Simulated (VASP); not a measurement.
# Shielding tensors and field gradients of GaPO4, part 3 of 3

Aim: NMR shielding tensors and field gradients of GaPO4. The cell has space group P3_121. The start is a cell from a database of measured crystal structures.

VASP 6.6.1, plane waves and PAW; the level of theory is named at each step.

So far, gap on the k-mesh (eV): step 2 (ground state) 4.66.

**3. Shielding tensors (continued)**

Level of this step: chemical shifts by linear response (GIPAW), LDA; plane waves and PAW (Ga_d, P, O) (VASP).

From OUTCAR (step 3):

```text
 Found      8 irreducible k-points:

   k-points           NKPTS =      8   k-points in BZ     NKDIM =      8   number of bands    NBANDS=     82

   NELECT =     126.0000    total number of electrons

  Total       -0.3915038     -0.3915038     -1.0746023      0.0000000      0.0000000      0.0000000
  in kB       -2.7350677     -2.7350677     -7.5072321      0.0000000      0.0000000      0.0000000
  external PRESSURE =      -4.3257892 kB  Pullay stress =       0.0000000 kB

 POSITION                                       TOTAL-FORCE (eV/Angst)
 -----------------------------------------------------------------------------------
      1.33130      2.30588      0.00000         0.028088      0.048649     -0.000000
     -1.11820      1.93677      7.35600         0.028088     -0.048649     -0.000000
      2.23639      0.00000      3.67800        -0.056176      0.000000     -0.000000
      1.33302      2.30885      5.51700        -0.214142     -0.370905     -0.000000
     -1.11648      1.93380      1.83900        -0.214142      0.370905     -0.000000
      2.23296      0.00000      9.19500         0.428285      0.000000     -0.000000
      0.78360      3.66014      5.08704        -0.171431      0.355475     -0.139580
     -1.11207      3.09120      8.76504        -0.222135     -0.326201     -0.139580
      0.32848      1.73397      1.40904         0.393566     -0.029274     -0.139580
      2.77798      2.50868      5.94696         0.393566      0.029274      0.139580
      3.23310      0.58252      2.26896        -0.171431     -0.355475      0.139580
      1.33743      1.15146      9.62496        -0.222135      0.326201      0.139580
      0.67655      3.86082     10.37784         0.008186     -0.102772      0.152870
     -1.23234      2.89816      3.02184         0.084910      0.058475      0.152870
      0.55579      1.72634      6.69984        -0.093096      0.044297      0.152870
      3.00529      2.51632      0.65616        -0.093096     -0.044297     -0.152870
      3.12605      0.38184      8.01216         0.008186      0.102772     -0.152870
      1.21716      1.34450      4.33416         0.084910     -0.058475     -0.152870
 -----------------------------------------------------------------------------------
    total drift:                                0.000004      0.000008     -0.000001

 Electric field gradients after diagonalization (V/A^2)
 (convention: |V_zz| > |V_xx| > |V_yy|)
----------------------------------------------------------------------
 ion       V_xx      V_yy      V_zz     asymmetry (V_yy - V_xx)/ V_zz
----------------------------------------------------------------------
   1     -20.035    -7.549    27.584       0.453
   2     -20.034    -7.548    27.582       0.453
   3     -20.034    -7.548    27.582       0.453
   4       3.461     3.022    -6.483       0.068
   5       3.460     3.022    -6.483       0.068
   6       3.460     3.022    -6.483       0.068
   7     -69.922   -36.512   106.434       0.314
   8     -69.921   -36.511   106.432       0.314
   9     -69.922   -36.511   106.433       0.314
  10     -69.922   -36.512   106.434       0.314
  11     -69.921   -36.511   106.432       0.314
  12     -69.922   -36.511   106.433       0.314
  13     -76.866   -32.424   109.291       0.407
  14     -76.867   -32.423   109.289       0.407
  15     -76.868   -32.421   109.290       0.407
  16     -76.866   -32.424   109.291       0.407
  17     -76.867   -32.423   109.289       0.407
  18     -76.868   -32.421   109.290       0.407
----------------------------------------------------------------------

  ORBITAL MAGNETIC SUSCEPTIBILITY, excluding core contribution
 -------------------------------------------------------------
  Approximate magnetic susceptibility, pGv (10^-6 cm^3/mole)
     1       -127.552385          0.000000          0.000000
     2          0.000000       -127.582030          0.317838
     3          0.000000          0.204002       -129.325522
 -------------------------------------------------------------
  Approximate magnetic susceptibility, vGv (10^-6 cm^3/mole)
     1       -120.759309          0.000000          0.000000
     2          0.000000       -120.787779          0.284384
     3          0.000000          0.206749       -122.574186

  CSA tensor (J. Mason, Solid State Nucl. Magn. Reson. 2, 285 (1993))
  for chemical shielding  (including the isotropic core contribution)

  BDIR labels direction of applied magnetic field (i.e. B0)
  For BDIR==1, B0 along x-axis, etc.
  Induced field listed along cartesian directions for each BDIR
 ------------------------------------------------------------------------------------------
                 EXCLUDING G=0 CONTRIBUTION              INCLUDING G=0 CONTRIBUTION
 ------------------------------------------------------------------------------------------
  ion  BDIR            X           Y           Z                X           Y           Z
          (   iso_shield        span        skew ) (   iso_shield        span        skew )
 ------------------------------------------------------------------------------------------
    1     1    1545.7691    -10.7991    -14.4853        1554.5913    -10.7991    -14.4853
          2     -10.8055   1533.3133      8.3627         -10.8055   1542.1373      8.3434
          3      31.5009    -18.1929   1549.0321          31.5009    -18.2053   1557.9619
          (    1542.7048     33.3868      0.1906 ) (    1551.5635     33.4394      0.1887 )

    2     1    1545.7691     10.7991     14.4853        1554.5913     10.7991     14.4853
          2      10.8055   1533.3133      8.3627          10.8055   1542.1373      8.3434
          3     -31.5009    -18.1929   1549.0321         -31.5009    -18.2053   1557.9619
          (    1542.7048     33.3868      0.1906 ) (    1551.5635     33.4394      0.1887 )

    3     1    1527.0671      0.0000      0.0000        1535.8893      0.0000      0.0000
          2       0.0000   1552.0117    -16.7246           0.0000   1560.8357    -16.7439
          3       0.0000     36.3758   1549.0380           0.0000     36.3634   1557.9678
          (    1542.7056     33.3952      0.1903 ) (    1551.5643     33.4265      0.1864 )

    4     1     290.1417      4.2884    -18.5162         298.9640      4.2884    -18.5162
          2       4.2877    295.0927     10.6901           4.2877    303.9167     10.6708
          3      19.6486    -11.3443    279.3961          19.6486    -11.3567    288.3258
          (     288.2102     18.2238      0.0811 ) (     297.0688     18.1196      0.0872 )

    5     1     290.1417     -4.2884     18.5162         298.9640     -4.2884     18.5162
          2      -4.2877    295.0927     10.6901          -4.2877    303.9167     10.6708
          3     -19.6486    -11.3443    279.3961         -19.6486    -11.3567    288.3258
          (     288.2102     18.2238      0.0811 ) (     297.0688     18.1196      0.0872 )

    6     1     297.5663      0.0000      0.0000         306.3885      0.0000      0.0000
          2       0.0000    287.6662    -21.3812           0.0000    296.4902    -21.4005
          3       0.0000     22.6888    279.3959           0.0000     22.6765    288.3257
          (     288.2095     18.2217      0.0810 ) (     297.0681     18.1123      0.0875 )

    7     1     154.6095    -25.0509      5.1440         163.4318    -25.0509      5.1440
          2     -26.3419    211.2140    -16.9809         -26.3419    220.0380    -17.0002
          3       2.9008     -5.5714    156.4820           2.9008     -5.5837    165.4118
          (     174.1019     78.6083      0.7539 ) (     182.9605     78.6184      0.7514 )

    8     1     174.8089     38.0052     12.1351         183.6311     38.0052     12.1351
          2      36.7102    191.0144     12.9417          36.7102    199.8384     12.9224
          3       3.3723      5.2985    156.4791           3.3723      5.2861    165.4089
          (     174.1008     78.6061      0.7540 ) (     182.9595     78.6060      0.7512 )

    9     1     219.3154    -11.0166    -17.2753         228.1376    -11.0166    -17.2753
          2     -12.3073    146.5064      4.0356         -12.3073    155.3304      4.0163
          3      -6.2766      0.2738    156.4801          -6.2766      0.2615    165.4099
          (     174.1006     78.6073      0.7539 ) (     182.9593     78.6070      0.7514 )

   10     1     219.3154     11.0166     17.2753         228.1376     11.0166     17.2753
          2      12.3073    146.5064      4.0356          12.3073    155.3304      4.0163
          3       6.2766      0.2738    156.4801           6.2766      0.2615    165.4099
          (     174.1006     78.6073      0.7539 ) (     182.9593     78.6070      0.7514 )

   11     1     154.6095     25.0509     -5.1440         163.4318     25.0509     -5.1440
          2      26.3419    211.2140    -16.9809          26.3419    220.0380    -17.0002
          3      -2.9008     -5.5714    156.4820          -2.9008     -5.5837    165.4118
          (     174.1019     78.6083      0.7539 ) (     182.9605     78.6184      0.7514 )

   12     1     174.8089    -38.0052    -12.1351         183.6311    -38.0052    -12.1351
          2     -36.7102    191.0144     12.9417         -36.7102    199.8384     12.9224
          3      -3.3723      5.2985    156.4791          -3.3723      5.2861    165.4089
          (     174.1008     78.6061      0.7540 ) (     182.9595     78.6060      0.7512 )

   13     1     169.2614    -13.8605     27.3497         178.0837    -13.8605     27.3497
          2      -2.1232    156.7770     -0.9932          -2.1232    165.6010     -1.0125
          3      31.4547    -13.2206    196.5825          31.4547    -13.2330    205.5123
          (     174.2070     67.9984      0.7849 ) (     183.0656     68.0507      0.7857 )

   14     1     152.9754     -7.2786    -12.8135         161.7976     -7.2786    -12.8135
          2       4.4572    173.0595     24.1810           4.4572    181.8836     24.1618
          3      -4.2792     33.8528    196.5811          -4.2792     33.8404    205.5108
          (     174.2053     67.9987      0.7849 ) (     183.0640     68.0321      0.7851 )

   15     1     166.8181      3.5326    -14.5326         175.6403      3.5326    -14.5326
          2      15.2686    159.2189    -23.1862          15.2686    168.0429    -23.2055
          3     -27.1786    -20.6298    196.5786         -27.1786    -20.6422    205.5083
          (     174.2052     67.9937      0.7849 ) (     183.0638     68.0686      0.7849 )

   16     1     166.8181     -3.5326     14.5326         175.6403     -3.5326     14.5326
          2     -15.2686    159.2189    -23.1862         -15.2686    168.0429    -23.2055
          3      27.1786    -20.6298    196.5786          27.1786    -20.6422    205.5083
          (     174.2052     67.9937      0.7849 ) (     183.0638     68.0686      0.7849 )

   17     1     169.2614     13.8605    -27.3497         178.0837     13.8605    -27.3497
          2       2.1232    156.7770     -0.9932           2.1232    165.6010     -1.0125
          3     -31.4547    -13.2206    196.5825         -31.4547    -13.2330    205.5123
          (     174.2070     67.9984      0.7849 ) (     183.0656     68.0507      0.7857 )

   18     1     152.9754      7.2786     12.8135         161.7976      7.2786     12.8135
          2      -4.4572    173.0595     24.1810          -4.4572    181.8836     24.1618
          3       4.2792     33.8528    196.5811           4.2792     33.8404    205.5108
          (     174.2053     67.9987      0.7849 ) (     183.0640     68.0321      0.7851 )
 ------------------------------------------------------------------------------------------

[... 7 parts as in an earlier step ...]

[... 2 further parts left out ...]
```

The atoms bear forces, and field gradients depend strongly on their positions.

A gap read on the k-mesh alone can miss the band edges.

Numbers from this step:

| Item | Value |
| --- | --- |
| free energy (TOTEN) | -136.4513 eV |
| Fermi energy | 0.6508 eV |
| pressure | -0.4326 GPa |
| gap on the k-mesh | 4.657 eV |
| least direct gap on the k-mesh | 4.754 eV |

Valence and core; the G = 0 term is that of a spherical sample. NMR shielding, by row:

```tsv
atom	isotropic shielding (ppm)	span (ppm)	skew	isotropic shielding without the G = 0 term (ppm)
Ga1	1552	33.44	0.1887	1543
Ga2	1552	33.44	0.1887	1543
Ga3	1552	33.43	0.1864	1543
P4	297.1	18.12	0.0872	288.2
P5	297.1	18.12	0.0872	288.2
P6	297.1	18.11	0.0875	288.2
O7	183	78.62	0.7514	174.1
O8	183	78.61	0.7512	174.1
O9	183	78.61	0.7514	174.1
O10	183	78.61	0.7514	174.1
O11	183	78.62	0.7514	174.1
O12	183	78.61	0.7512	174.1
O13	183.1	68.05	0.7857	174.2
O14	183.1	68.03	0.7851	174.2
O15	183.1	68.07	0.7849	174.2
O16	183.1	68.07	0.7849	174.2
O17	183.1	68.05	0.7857	174.2
O18	183.1	68.03	0.7851	174.2
```

Ordered as |Vzz| ≥ |Vxx| ≥ |Vyy|, the program's way. Electric field gradients, by row:

```tsv
atom	Vxx (V/Å²)	Vyy (V/Å²)	Vzz (V/Å²)	asymmetry
Ga1	-20.04	-7.549	27.58	0.453
Ga2	-20.03	-7.548	27.58	0.453
Ga3	-20.03	-7.548	27.58	0.453
P4	3.461	3.022	-6.483	0.068
P5	3.46	3.022	-6.483	0.068
P6	3.46	3.022	-6.483	0.068
O7	-69.92	-36.51	106.4	0.314
O8	-69.92	-36.51	106.4	0.314
O9	-69.92	-36.51	106.4	0.314
O10	-69.92	-36.51	106.4	0.314
O11	-69.92	-36.51	106.4	0.314
O12	-69.92	-36.51	106.4	0.314
O13	-76.87	-32.42	109.3	0.407
O14	-76.87	-32.42	109.3	0.407
O15	-76.87	-32.42	109.3	0.407
O16	-76.87	-32.42	109.3	0.407
O17	-76.87	-32.42	109.3	0.407
O18	-76.87	-32.42	109.3	0.407
```

**4. Results**

```yaml
ga_isotropic_shielding: 1551.6 ppm
p_isotropic_shielding: 297.1 ppm
o_isotropic_shielding: 183, 183.1 ppm
```

**Reading.** At LDA the isotropic shieldings are Ga 1551.6 ppm; P 297.1 ppm; O 183, 183.1 ppm. The widest tensor is that of O7, with a span (largest less smallest principal value) of 78.6 ppm. The largest field gradient is Vzz = 109 V/Å² at O13. Shifts were not obtained, since a shift is the shielding of a reference compound, computed alike, less these values; differences between sites of one element need no reference, and the more shielded site has the lower shift. The G = 0 term is the part set by the sample's shape, taken here for a sphere. No finer mesh was run, so convergence in it isn't shown. The cell has space group P3_121. The atoms weren't relaxed and carry forces of up to 0.43 eV/Å at LDA in the first shielding run, so the numbers belong to the given coordinates, and a relaxation would change them.

What the underlying runs cost (VASP, LDA, GaPO4, 18 atoms, cutoff 520 eV), all on 8 MPI ranks of AMD EPYC 9R45 (Zen 5), shared host:

| run | k-mesh | wall time |
| --- | --- | --- |
| SCF | 5×5×2 | 29 s |
| NMR shieldings and field gradients | 4×4×2 | 24 min |

[Lines on the potential files, build, host, timing and source positions are cut from VASP's logs without a mark.]

[Logs are printed without paths, hosts, clocks, repeated set-up lines and the standing remarks that a program may print on its own settings, such as how far it seeks lower states.]

[Hosts, paths, dates, database ids (printed as entryN), source tags and the programs' standing remarks are cut or masked in the printed files.]
